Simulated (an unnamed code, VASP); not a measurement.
# Si2W: VASP beside the unnamed code

Aim: how closely do two programs agree when they are given the same cell, functional and k mesh? The cell is taken from a series of runs on this material, whose earlier steps may have relaxed, scaled, displaced or heated it; both programs get it as it stands.

Main program and level: unnamed code; plane waves, with VASP 6.6.1 beside it; r2SCAN.

**1. Starting point**

Symmetry: P6_222, No. 180, hexagonal system. Conventional cell: a = 4.617 Å, b = 4.617 Å, c = 6.653 Å, α = 90.00°, β = 90.00°, γ = 120.00°. W has 10 Si at 2.59 to 2.69 Å nearest. Nearest to Si lie 5 Si at 2.57 to 2.69 Å and 5 W at 2.59 to 2.69 Å. Farther neighbours are not listed.

Coordinates:

```cif
data_structure
_symmetry_space_group_name_H-M 'P6_222'
_symmetry_Int_Tables_number 180
_cell_length_a 4.6169
_cell_length_b 4.6169
_cell_length_c 6.6532
_cell_angle_alpha 90.000
_cell_angle_beta 90.000
_cell_angle_gamma 120.000
_cell_volume 122.82
loop_
_atom_site_label
_atom_site_type_symbol
_atom_site_symmetry_multiplicity
_atom_site_Wyckoff_symbol
_atom_site_fract_x
_atom_site_fract_y
_atom_site_fract_z
_atom_site_occupancy
W1 W 3 d 0.50000 0.00000 0.50000 1
Si1 Si 6 j 0.32725 0.16363 0.16667 1
```

**2. VASP: single point, r2SCAN**

A single point takes one fixed geometry, so differences don't come from the geometry; what else differs is listed under the comparison.

Lines of VASP's logs that name or quote its potential files are left out.

File INCAR:

```
SYSTEM = Si2W
PREC = Accurate
ENCUT = 660
EDIFF = 1E-06
NELM = 120
ISMEAR = -1
SIGMA = 0.05
LREAL = .FALSE.
ALGO = Normal
METAGGA = R2SCAN
LASPH = .TRUE.
NBANDS = 30
LORBIT = 11
LWAVE = .FALSE.
LCHARG = .FALSE.
ISIF = 2
GGA_COMPAT = .FALSE.
EFERMI = MIDGAP
LMIXTAU = .TRUE.
KPAR = 2
```

File POSCAR:

```
Si2W
1.0
    4.6168523821      0.0000000000      0.0000000000
   -2.3084261911      3.9983114484      0.0000000000
    0.0000000000      0.0000000000      6.6532220000
W Si
3 6
Direct
    0.5000000000      0.0000000000      0.5000000000
    0.5000000000      0.5000000000      0.8333333333
    0.0000000000      0.5000000000      0.1666666667
    0.3272520000      0.1636260000      0.1666666667
    0.8363740000      0.1636260000      0.8333333333
    0.1636260000      0.3272520000      0.5000000000
    0.6727480000      0.8363740000      0.1666666667
    0.1636260000      0.8363740000      0.8333333333
    0.8363740000      0.6727480000      0.5000000000
```

File KPOINTS:

```
Automatic mesh
0
Gamma
12 12 6
0 0 0
```

The projector-augmented-wave data sets are W and Si (PBE family, release 64).

On the command line:

```bash
$ mpirun -np 2 vasp_std
```

Numbers of over 12 decimals in the logs are rounded to 6 here.

Log:

```text
[banner, memory and clock lines left out]
running    2 mpi-ranks, on    1 nodes
 distrk:  each k-point on    1 cores,    2 groups
 distr:  one band on    1 cores,    1 groups

 POSCAR found type information on POSCAR W Si
 POSCAR found :  2 types and       9 ions
|                                                                             |
|               ----> ADVICE to this user running VASP <----                  |
|                                                                             |
|     You enforced a specific xc type in the INCAR file but a different       |
|     [... a line on the potential file left out ...]
|     I HOPE YOU KNOW WHAT YOU ARE DOING!                                     |
|                                                                             |

 LDA part: xc-table for (None), standard interpolation
 POSCAR, INCAR and KPOINTS ok, starting setup
 FFT: planning ... GRIDC
 FFT: planning ... GRID_SOFT
 FFT: planning ... GRID
 WAVECAR not read
 entering main loop
       N       E                     dE             d eps       ncg     rms          rms(c)
DAV:   1     0.205708178806E+02    0.20571E+02   -0.21680E+04  4560   0.157E+03
DAV:   2    -0.194175612889E+03   -0.21475E+03   -0.20356E+03  5340   0.296E+02
DAV:   3    -0.211528357115E+03   -0.17353E+02   -0.16703E+02  6256   0.628E+01
DAV:   4    -0.212023999509E+03   -0.49564E+00   -0.49111E+00  6192   0.113E+01
DAV:   5    -0.212033468340E+03   -0.94688E-02   -0.94516E-02  6000   0.158E+00    0.390E+01
DAV:   6    -0.209780611668E+03    0.22529E+01   -0.54445E+00  6382   0.903E+00    0.200E+01
DAV:   7    -0.208203674214E+03    0.15769E+01   -0.17857E+00  5328   0.695E+00    0.657E+00
DAV:   8    -0.209114565437E+03   -0.91089E+00   -0.63556E-01  5382   0.424E+00    0.465E-01
DAV:   9    -0.209150980154E+03   -0.36415E-01   -0.44668E-02  6356   0.131E+00    0.269E-01
DAV:  10    -0.209151950465E+03   -0.97031E-03   -0.22520E-02  5394   0.102E+00    0.130E-01
DAV:  11    -0.209156134878E+03   -0.41844E-02   -0.15381E-02  5266   0.889E-01    0.140E-01
DAV:  12    -0.209162120895E+03   -0.59860E-02   -0.15850E-03  5638   0.263E-01    0.364E-02
DAV:  13    -0.209162274375E+03   -0.15348E-03   -0.24609E-04  5846   0.111E-01    0.198E-02
DAV:  14    -0.209162412187E+03   -0.13781E-03   -0.94488E-05  5634   0.722E-02    0.110E-02
DAV:  15    -0.209162427670E+03   -0.15483E-04   -0.26974E-05  5454   0.378E-02    0.316E-03
DAV:  16    -0.209162421767E+03    0.59024E-05   -0.30708E-06  5556   0.150E-02    0.433E-03
DAV:  17    -0.209162429055E+03   -0.72881E-05   -0.22093E-06  4024   0.128E-02    0.176E-03
DAV:  18    -0.209162429295E+03   -0.23998E-06   -0.22162E-07  3450   0.320E-03
   1 F= -.20916243E+03 E0= -.20916199E+03  d E =-.875001E-03
```

Parts of OUTCAR (step 2):

```text
ion  position               nearest neighbor table
   1  0.500  0.000  0.500-   5 2.59   8 2.59   7 2.59   4 2.59   6 2.65   9 2.65   9 2.65   6 2.65
                             6 2.69   9 2.69   3 3.20   3 3.20   2 3.20   2 3.20
   2  0.500  0.500  0.833-   6 2.59   9 2.59   7 2.59   4 2.59   8 2.65   5 2.65   8 2.65   5 2.65
                             8 2.69   5 2.69   1 3.20   1 3.20   3 3.20   3 3.20
   3  0.000  0.500  0.167-   6 2.59   9 2.59   8 2.59   5 2.59   4 2.65   7 2.65   7 2.65   4 2.65
                             7 2.69   4 2.69   1 3.20   1 3.20   2 3.20   2 3.20
   4  0.327  0.164  0.167-   6 2.57   8 2.57   1 2.59   2 2.59   7 2.62   3 2.65   3 2.65   3 2.69
                             7 2.69   7 2.69
   5  0.836  0.164  0.833-   6 2.57   7 2.57   1 2.59   3 2.59   8 2.62   2 2.65   2 2.65   2 2.69
                             8 2.69   8 2.69
   6  0.164  0.327  0.500-   5 2.57   4 2.57   2 2.59   3 2.59   9 2.62   1 2.65   1 2.65   1 2.69
                             9 2.69   9 2.69
   7  0.673  0.836  0.167-   9 2.57   5 2.57   1 2.59   2 2.59   4 2.62   3 2.65   3 2.65   3 2.69
                             4 2.69   4 2.69
   8  0.164  0.836  0.833-   9 2.57   4 2.57   1 2.59   3 2.59   5 2.62   2 2.65   2 2.65   2 2.69
                             5 2.69   5 2.69
   9  0.836  0.673  0.500-   8 2.57   7 2.57   2 2.59   3 2.59   6 2.62   1 2.65   1 2.65   1 2.69
                             6 2.69   6 2.69

  LATTYP: Found a hexagonal cell.
 ALAT       =     4.6168523821
 C/A-ratio  =     1.4410731488

 Subroutine GETGRP returns: Found 12 space group operations
 (whereof  4 operations were pure point group operations)

The static configuration has the point symmetry D_2 .
 The point group associated with its full space group is D_6 .

 Found     76 irreducible k-points:

   k-points           NKPTS =     76   k-points in BZ     NKDIM =     76   number of bands    NBANDS=     30

   dimension x,y,z NGX =    40 NGY =   40 NGZ =   56
   dimension x,y,z NGXF=    80 NGYF=   80 NGZF=  112

   ENCUT  =  660.0 eV  48.51 Ry    6.96 a.u.   9.67  9.67 13.94*2*pi/ulx,y,z

   NELECT =      42.0000    total number of electrons

 k-points in reciprocal lattice and weights: Automatic mesh
   0.00000000  0.00000000  0.00000000       0.001
   0.08333333  0.00000000  0.00000000       0.007
   0.16666667  0.00000000  0.00000000       0.007
   0.25000000  0.00000000  0.00000000       0.007
   0.33333333  0.00000000  0.00000000       0.007
   0.41666667  0.00000000  0.00000000       0.007
   0.50000000  0.00000000  0.00000000       0.003
   0.08333333  0.08333333  0.00000000       0.007
   0.16666667  0.08333333  0.00000000       0.014
[...]
0.33333333  0.25000000  0.50000000       0.014
   0.33333333  0.33333333  0.50000000       0.002

 average (electrostatic) potential at core
       1 -40.6022       2 -40.6022       3 -40.6022       4 -82.5951       5 -82.5951
       6 -82.5952       7 -82.5951       8 -82.5951       9 -82.5952

 E-fermi :  10.9693

 k-point     1 :       0.0000    0.0000    0.0000
  band No.  band energies     occupation
    ...
     17       7.3489      2.00000
     18       7.3489      2.00000
     19       7.6741      2.00000
     20       8.1206      2.00000
     21       9.9425      2.00000
     22      13.3620      0.00000
     23      13.3620      0.00000
     24      13.4192      0.00000
     25      13.5488      0.00000
     26      13.7348      0.00000
    ...

 k-point     2 :       0.0833    0.0000    0.0000
  band No.  band energies     occupation
    ...
     17       7.3363      2.00000
     18       7.3649      2.00000
     19       7.6808      2.00000
     20       8.0483      2.00000
     21       9.9698      2.00000
     22      12.8536      0.00000
     23      13.1683      0.00000
     24      13.2074      0.00000
     25      13.4393      0.00000
     26      13.4835      0.00000
    ...

 k-point     3 :       0.1667    0.0000    0.0000
  band No.  band energies     occupation
    ...
     17       7.3562      2.00000
     18       7.5444      2.00000
     19       7.7854      2.00000
     20       7.8862      2.00000
     21       9.8949      2.00000
     22      12.2773      0.00000
     23      12.6240      0.00000
     24      12.8838      0.00000
     25      12.9708      0.00000
     26      13.2138      0.00000
    ...

  Total       -4.5093959     -4.5093959     -4.4084463      0.0000000     -0.0000000      0.0000000
  in kB      -58.8266780    -58.8266780    -57.5097547      0.0000000     -0.0000000      0.0000000
  external PRESSURE =     -58.3877036 kB  Pullay stress =       0.0000000 kB

  energy-cutoff  :      660.00
  volume of cell :      122.82
      direct lattice vectors                 reciprocal lattice vectors
     4.616852382  0.000000000  0.000000000     0.216597785  0.125052790  0.000000000
    -2.308426191  3.998311448  0.000000000     0.000000000  0.250105579  0.000000000
     0.000000000  0.000000000  6.653222000     0.000000000  0.000000000  0.150303116

 POSITION                                       TOTAL-FORCE (eV/Angst)
 -----------------------------------------------------------------------------------
      2.30843      0.00000      3.32661        -0.000000      0.000000      0.000000
      1.15421      1.99916      5.54435        -0.000000      0.000000      0.000000
     -1.15421      1.99916      1.10887        -0.000000      0.000000      0.000000
      1.13316      0.65423      1.10887         0.008366      0.004830     -0.000000
      3.48370      0.65423      5.54435        -0.008366      0.004830     -0.000000
     -0.00000      1.30846      3.32661        -0.000000      0.009661      0.000000
      1.17527      3.34408      1.10887        -0.008366     -0.004830      0.000000
     -1.17527      3.34408      5.54435         0.008366     -0.004830      0.000000
      2.30843      2.68986      3.32661         0.000000     -0.009661      0.000000
 -----------------------------------------------------------------------------------
    total drift:                               -0.000000      0.000000      0.000000

  FREE ENERGIE OF THE ION-ELECTRON SYSTEM (eV)
  ---------------------------------------------------
  free  energy   TOTEN  =      -209.1624292953 eV

  energy  without entropy=     -209.1615542944  energy(sigma->0) =     -209.16199179

 total charge
# of ion       s       p       d       tot
------------------------------------------
    1        0.512   0.655   4.495   5.661
    2        0.512   0.655   4.495   5.661
    3        0.512   0.655   4.495   5.661
    4        0.723   0.886   0.000   1.609
    5        0.723   0.886   0.000   1.609
    6        0.723   0.886   0.000   1.609
    7        0.723   0.886   0.000   1.609
    8        0.723   0.886   0.000   1.609
    9        0.723   0.886   0.000   1.609
--------------------------------------------------
tot          5.870   7.282  13.485  26.637

[... 3 further parts left out ...]
```

The run ends at a pressure of -5.84 GPa, with forces up to 0.0097 eV/Å.

[end of part 1 of 2]

[Lines on the potential files, build, host, timing and source positions are cut from VASP's logs without a mark.]

[Logs are printed without paths, hosts, clocks, repeated set-up lines and the standing remarks that a program may print on its own settings, such as how far it seeks lower states.]

[Hosts, paths, dates, database ids (printed as entryN), source tags and the programs' standing remarks are cut or masked in the printed files.]

[VASP runs that did not converge can be left out without a line of their own.]
